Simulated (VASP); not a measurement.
# TlI (Pm-3m) in VASP: single point with r2SCAN

Aim: the single point of TlI with r2SCAN.

Everything below comes from runs of VASP 6.6.1. Logs are shortened: lines on timing, memory, paths and dates and some standing lists are left out, and cuts for length are marked.

**1. The crystal as given**

It takes space group Pm-3m (No. 221, cubic). Conventional cell: a = 4.244 Å, b = 4.244 Å, c = 4.244 Å, α = 90.00°, β = 90.00°, γ = 90.00°. Around Tl (site symmetry m-3m) lie 8 I at 3.68 Å. I (site symmetry m-3m) has 8 Tl at 3.68 Å as nearest neighbours.

**2. Single point, r2SCAN**

The input, POSCAR:

```
TlI
1.0
    4.2437580316      0.0000000000      0.0000000000
    0.0000000000      4.2437580316      0.0000000000
    0.0000000000      0.0000000000      4.2437580316
Tl I
1 1
Direct
    0.0000000000      0.0000000000      0.0000000000
    0.5000000000      0.5000000000      0.5000000000
```

The input, INCAR.step1:

```
SYSTEM = TlI
  ALGO = Normal
  EDIFF = 1E-4
  ENCUT = 520
  GGA = PE
  ISMEAR = 0
  LASPH = .True.
  LCHARG = .False.
  LREAL = .False.
  LWAVE = .True.
  NBANDS = 17
  NELM = 60
  PREC = Accurate
  SIGMA = 0.02
```

The input, INCAR.step2:

```
SYSTEM = TlI
  ALGO = Normal
  EDIFF = 1E-6
  ENCUT = 520
  ISIF = 2
  ISMEAR = 0
  ISTART = 1
  LASPH = .True.
  LCHARG = .False.
  LMIXTAU = .True.
  LREAL = .False.
  LWAVE = .False.
  METAGGA = R2SCAN
  NBANDS = 17
  NELM = 60
  PREC = Accurate
  SIGMA = 0.02
```

The input, KPOINTS:

```
k-points
0
Gamma
  6 6 6
  0 0 0
```

Potentials or basis: VASP PAW PBE potentials, release 64 (Tl_d, I).

Started as:

```bash
$ cat potpaw_PBE.64/Tl_d/POTCAR potpaw_PBE.64/I/POTCAR > POTCAR
$ cp INCAR.step1 INCAR
$ mpirun -np 1 vasp_std > vasp.out
$ cp INCAR.step2 INCAR
$ mpirun -np 1 vasp_std > vasp.out
```

OUTCAR:

```text
SYSTEM = TlI
   EDIFF = 1E-6
   ENCUT = 520
   ISIF = 2
   ISMEAR = 0
   ISTART = 1
   LASPH = .True.
   LREAL = .False.
   METAGGA = R2SCAN
   NELM = 60
   PREC = Accurate

 ion  position               nearest neighbor table
   1  0.000  0.000  0.000-   2 3.68   2 3.68   2 3.68   2 3.68   2 3.68   2 3.68   2 3.68   2 3.68

   2  0.500  0.500  0.500-   1 3.68   1 3.68   1 3.68   1 3.68   1 3.68   1 3.68   1 3.68   1 3.68

  LATTYP: Found a simple cubic cell.
 ALAT       =     4.2437580316

  Lattice vectors:

 A1 = (   4.2437580316,   0.0000000000,   0.0000000000)
 A2 = (   0.0000000000,   4.2437580316,   0.0000000000)
 A3 = (   0.0000000000,   0.0000000000,   4.2437580316)

Analysis of symmetry for initial positions (statically):
=====================================================================
 Subroutine PRICEL returns:
 Original cell was already a primitive cell.

 Routine SETGRP: Setting up the symmetry group for a
 simple cubic supercell.

 Subroutine GETGRP returns: Found 48 space group operations
 (whereof 48 operations were pure point group operations)
 out of a pool of 48 trial point group operations.

The static configuration has the point symmetry O_h .

Analysis of symmetry for dynamics (positions and initial velocities):
=====================================================================
 Subroutine PRICEL returns:
 Original cell was already a primitive cell.

 Routine SETGRP: Setting up the symmetry group for a
 simple cubic supercell.

 Subroutine GETGRP returns: Found 48 space group operations
 (whereof 48 operations were pure point group operations)
 out of a pool of 48 trial point group operations.

The dynamic configuration has the point symmetry O_h .

 Subroutine INISYM returns: Found 48 space group operations
 (whereof 48 operations are pure point group operations),
 and found     1 'primitive' translations

----------------------------------------------------------------------------------------

                                     Primitive cell

  volume of cell :      76.4279

  direct lattice vectors                    reciprocal lattice vectors
     4.243758032  0.000000000  0.000000000     0.235640202  0.000000000  0.000000000
     0.000000000  4.243758032  0.000000000     0.000000000  0.235640202  0.000000000
     0.000000000  0.000000000  4.243758032     0.000000000  0.000000000  0.235640202

  length of vectors
     4.243758032  4.243758032  4.243758032     0.235640202  0.235640202  0.235640202

  position of ions in fractional coordinates (direct lattice)
     0.000000000  0.000000000  0.000000000
     0.500000000  0.500000000  0.500000000

  ion indices of the primitive-cell ions
   primitive index   ion index
                 1           1
                 2           2

----------------------------------------------------------------------------------------

 KPOINTS: k-points

Automatic generation of k-mesh.
 Grid dimensions read from file:
 generate k-points for:    6    6    6

 Generating k-lattice:

  Cartesian coordinates                     Fractional coordinates (reciprocal lattice)
     0.039273367  0.000000000  0.000000000     0.166666667  0.000000000  0.000000000
     0.000000000  0.039273367  0.000000000     0.000000000  0.166666667  0.000000000
     0.000000000  0.000000000  0.039273367     0.000000000  0.000000000  0.166666667

  Length of vectors
     0.039273367  0.039273367  0.039273367

  Shift w.r.t. Gamma in fractional coordinates (k-lattice)
     0.000000000  0.000000000  0.000000000

 Subroutine IBZKPT returns following result:
 ===========================================

 Found     20 irreducible k-points:

 Following reciprocal coordinates:
            Coordinates               Weight
  0.000000  0.000000  0.000000      1.000000
  0.166667  0.000000  0.000000      6.000000
  0.333333  0.000000  0.000000      6.000000
  0.500000  0.000000  0.000000      3.000000
  0.166667  0.166667  0.000000     12.000000
  0.333333  0.166667  0.000000     24.000000
[... 12 lines left out ...]
  0.500000  0.500000  0.333333      6.000000
  0.500000  0.500000  0.500000      1.000000
   k-points           NKPTS =     20   k-points in BZ     NKDIM =     20   number of bands    NBANDS=     17
   number of dos      NEDOS =    301   number of ions     NIONS =      2
   total plane-waves  NPLWV =  32768
   dimension x,y,z NGX =    32 NGY =   32 NGZ =   32
   dimension x,y,z NGXF=    64 NGYF=   64 NGZF=   64
   ions per type =               1   1
   NGX,Y,Z   is equivalent  to a cutoff of  12.54, 12.54, 12.54 a.u.
   NGXF,Y,Z  is equivalent  to a cutoff of  25.07, 25.07, 25.07 a.u.
 SYSTEM =  TlI
   PREC   = accura    normal or accurate (medium, high low for compatibility)
   ISTART =      1    job   : 0-new  1-cont  2-samecut
   ICHARG =      0    charge: 1-file 2-atom 10-const
   ISPIN  =      1    spin polarized calculation?
   LNONCOLLINEAR =      F non collinear calculations
   LSORBIT =      F    spin-orbit coupling
   LASPH  =      T    aspherical Exc in radial PAW
   ENCUT  =  520.0 eV  38.22 Ry    6.18 a.u.   7.89  7.89  7.89*2*pi/ulx,y,z
   NELM   =     60;   NELMIN=  2; NELMDL=  0     # of ELM steps
   EDIFF  = 0.1E-05   stopping-criterion for ELM
   LREAL  =      F    real-space projection
   EDIFFG = 0.1E-04   stopping-criterion for IOM
   NSW    =      0    number of steps for IOM
   IBRION =     -1    ionic relax: 0-MD 1-quasi-New 2-CG
   NFREE  =      0    steps in history (QN), initial steepest desc. (CG)
   ISIF   =      2    stress and relaxation
   ISYM   =      2    0-nonsym 1-usesym 2-fastsym
   POTIM  = 0.5000    time-step for ionic-motion
   TEBEG  =    0.0;   TEEND  =   0.0 temperature during run
   PSTRESS=    0.0 pullay stress
   NELECT =      20.0000    total number of electrons
   NUPDOWN=      -1.0000    fix difference up-down
   EMIN   =  10.00;   EMAX   =-10.00  energy-range for DOS
   EFERMI =   0.00;   METHOD = LEGACY
   ISMEAR =     0;   SIGMA  =   0.02  broadening in eV -4-tet -1-fermi 0-gaus
   EFERMI_NEDOS =   21; number of points for ismear=-14 and -15
   IALGO  =     38    algorithm
   IMIX   =      4    mixing-type and parameters
     AMIX     =   0.40;   BMIX     =  1.00
     AMIX_MAG =   1.60;   BMIX_MAG =  1.00
  volume/ion in A,a.u.               =      38.21       257.88
  Fermi-wavevector in a.u.,A,eV,Ry     =   1.047131  1.978790 14.918552  1.096483
  Thomas-Fermi vector in A             =   2.181998
   LORBIT       =      0    0 simple, 1 ext, 2 COOP (PROOUT), +10 PAW based schemes
   METAGGA = R2SCAN    functional components
   LHFCALC =     F    Hartree Fock is set to
   AEXX    =    0.0000 exact exchange contribution
   IVDW    =     0    specifies the selected vdW correction
   LEPSILON=     F    determine dielectric tensor
   LRPA    =     F    only Hartree local field effects (RPA)
 non-spin polarized calculation
 Gauss-broadening in eV      SIGMA  =   0.02
  energy-cutoff  :      520.00
  volume of cell :       76.43
 maximum number of plane-waves:      2103
 NGX is ok and might be reduce to    32
   NGX = 15   NGY = 15   NGZ = 15

 number of electron      20.0000007 magnetization

 Free energy of the ion-electron system (eV)
  ---------------------------------------------------
  ext. energy  EPLUGINS =         0.00000000
  ---------------------------------------------------
  free energy    TOTEN  =       -79.20353412 eV

  energy without entropy =      -79.20353412  energy(sigma->0) =      -79.20353412

 E-fermi :   2.9205     XC(G=0):  -9.0569

 val. band max:        2.7972812337   @ k =   0.1667   0.1667   0.1667
 cond. band min:       4.8665897124   @ k =   0.5000   0.5000   0.5000
 fundamental gap:      2.0693084787
 Fermi energy:         2.9205263548

 k-point     1 :       0.0000    0.0000    0.0000
  band No.  band energies     occupation
      1      -9.1694      2.00000
      2      -7.8458      2.00000
      3      -7.8458      2.00000
      4      -7.7446      2.00000
      5      -7.7446      2.00000
      6      -7.7446      2.00000
[... 9 lines left out ...]
     16      13.3548      0.00000
     17      14.9769      0.00000

 k-point     2 :       0.1667    0.0000    0.0000
  band No.  band energies     occupation
      1      -9.0915      2.00000
      2      -7.8445      2.00000
      3      -7.8265      2.00000
      4      -7.7531      2.00000
      5      -7.7531      2.00000
      6      -7.7438      2.00000
[... 9 lines left out ...]
     16      14.5823      0.00000
     17      14.7537      0.00000

 k-point     3 :       0.3333    0.0000    0.0000
  band No.  band energies     occupation
      1      -8.9231      2.00000
      2      -7.8420      2.00000
      3      -7.7886      2.00000
      4      -7.7701      2.00000
      5      -7.7701      2.00000
      6      -7.7424      2.00000
[... 9 lines left out ...]
     16      13.0412      0.00000
     17      15.1647      0.00000

 k-point     4 :       0.5000    0.0000    0.0000
  band No.  band energies     occupation
      1      -8.8314      2.00000
      2      -7.8407      2.00000
      3      -7.7786      2.00000
      4      -7.7786      2.00000
      5      -7.7702      2.00000
      6      -7.7417      2.00000
[... 9 lines left out ...]
     16      15.2372      0.00000
     17      15.7338      0.00000

 k-point     5 :       0.1667    0.1667    0.0000
  band No.  band energies     occupation
      1      -9.0258      2.00000
      2      -7.8345      2.00000
      3      -7.8156      2.00000
      4      -7.7533      2.00000
      5      -7.7515      2.00000
      6      -7.7505      2.00000
[... 9 lines left out ...]
     16      13.1910      0.00000
     17      13.7162      0.00000

 k-point     6 :       0.3333    0.1667    0.0000
  band No.  band energies     occupation
      1      -8.8889      2.00000
      2      -7.8289      2.00000
      3      -7.7798      2.00000
      4      -7.7681      2.00000
      5      -7.7495      2.00000
      6      -7.7421      2.00000
[... 9 lines left out ...]
     16      13.2701      0.00000
     17      13.5391      0.00000

 k-point     7 :       0.5000    0.1667    0.0000
  band No.  band energies     occupation
      1      -8.8177      2.00000
      2      -7.8272      2.00000
      3      -7.7760      2.00000
      4      -7.7610      2.00000
      5      -7.7484      2.00000
      6      -7.7331      2.00000
[... 9 lines left out ...]
     16      13.9111      0.00000
     17      14.2138      0.00000

 k-point     8 :       0.3333    0.3333    0.0000
  band No.  band energies     occupation
      1      -8.8241      2.00000
      2      -7.8133      2.00000
      3      -7.7653      2.00000
      4      -7.7625      2.00000
      5      -7.7516      2.00000
      6      -7.6730      2.00000
[... 9 lines left out ...]
     16      12.6368      0.00000
     17      14.1285      0.00000
[... 123 lines left out ...]
      1      -8.7331      2.00000
      2      -7.7877      2.00000
      3      -7.7870      2.00000
      4      -7.7732      2.00000
      5      -7.7330      2.00000
      6      -7.6437      2.00000
[... 9 lines left out ...]
     16      13.0731      0.00000
     17      15.1906      0.00000

 k-point    16 :       0.5000    0.5000    0.1667
  band No.  band energies     occupation
      1      -8.7075      2.00000
      2      -7.7812      2.00000
      3      -7.7812      2.00000
      4      -7.7812      2.00000
      5      -7.7171      2.00000
      6      -7.6163      2.00000
[... 9 lines left out ...]
     16      13.4106      0.00000
     17      13.9462      0.00000

 k-point    17 :       0.3333    0.3333    0.3333
  band No.  band energies     occupation
      1      -8.6587      2.00000
      2      -7.7971      2.00000
      3      -7.7971      2.00000
      4      -7.7490      2.00000
      5      -7.7490      2.00000
      6      -7.6753      2.00000
[... 9 lines left out ...]
     16      13.6193      0.00000
     17      16.6255      0.00000

 k-point    18 :       0.5000    0.3333    0.3333
  band No.  band energies     occupation
      1      -8.5997      2.00000
      2      -7.8082      2.00000
      3      -7.7954      2.00000
      4      -7.7483      2.00000
      5      -7.7278      2.00000
      6      -7.6894      2.00000
[... 9 lines left out ...]
     16      14.2431      0.00000
     17      17.2828      0.00000

 k-point    19 :       0.5000    0.5000    0.3333
  band No.  band energies     occupation
      1      -8.5249      2.00000
      2      -7.8062      2.00000
      3      -7.8062      2.00000
      4      -7.7376      2.00000
      5      -7.7314      2.00000
      6      -7.7163      2.00000
[... 9 lines left out ...]
     16      15.2525      0.00000
     17      16.9919      0.00000

 k-point    20 :       0.5000    0.5000    0.5000
  band No.  band energies     occupation
      1      -8.4032      2.00000
      2      -7.8185      2.00000
      3      -7.8185      2.00000
      4      -7.8185      2.00000
      5      -7.7158      2.00000
      6      -7.7158      2.00000
[... 9 lines left out ...]
     16      16.2743      0.00000
     17      18.1679      0.00000

------------------------ aborting loop because EDIFF is reached ----------------------------------------

  FORCE on cell =-STRESS in cart. coord.  units (eV):
  Direction    XX          YY          ZZ          XY          YZ          ZX
  --------------------------------------------------------------------------------------
  -------------------------------------------------------------------------------------
  Total       -0.0001023     -0.0001023     -0.0001023      0.0000000     -0.0000000      0.0000000
  in kB       -0.0021447     -0.0021447     -0.0021447      0.0000000     -0.0000000      0.0000000
  external PRESSURE =      -0.0021447 kB  Pullay stress =       0.0000000 kB

 VOLUME and BASIS-vectors are now :
 -----------------------------------------------------------------------------
  energy-cutoff  :      520.00
  volume of cell :       76.43
      direct lattice vectors                 reciprocal lattice vectors
     4.243758032  0.000000000  0.000000000     0.235640202  0.000000000  0.000000000
     0.000000000  4.243758032  0.000000000     0.000000000  0.235640202  0.000000000
     0.000000000  0.000000000  4.243758032     0.000000000  0.000000000  0.235640202

 POSITION                                       TOTAL-FORCE (eV/Angst)
 -----------------------------------------------------------------------------------
      0.00000      0.00000      0.00000         0.000000      0.000000      0.000000
      2.12188      2.12188      2.12188         0.000000      0.000000      0.000000
 -----------------------------------------------------------------------------------
    total drift:                                0.000000      0.000000     -0.000000

  FREE ENERGIE OF THE ION-ELECTRON SYSTEM (eV)
  ---------------------------------------------------
  free  energy   TOTEN  =       -79.2035341240 eV

  energy  without entropy=      -79.2035341240  energy(sigma->0) =      -79.20353412
```

It took 46 s on 1 thread of Intel Xeon Platinum 8375C at 2.90GHz (Ice Lake), shared host; peak memory 0.19 GiB.

Results:

```
Free energy            : -79.2035 eV
Pressure               : 0.0 GPa
Band gap on the k mesh : 2.07 eV, indirect (least direct gap 2.48 eV)
```

Caveat: the PAW data sets were made with another functional, which shifts forces and pressure a little; spin-orbit coupling is left out, which as a rule narrows the gap of such compounds by several tenths of an eV.
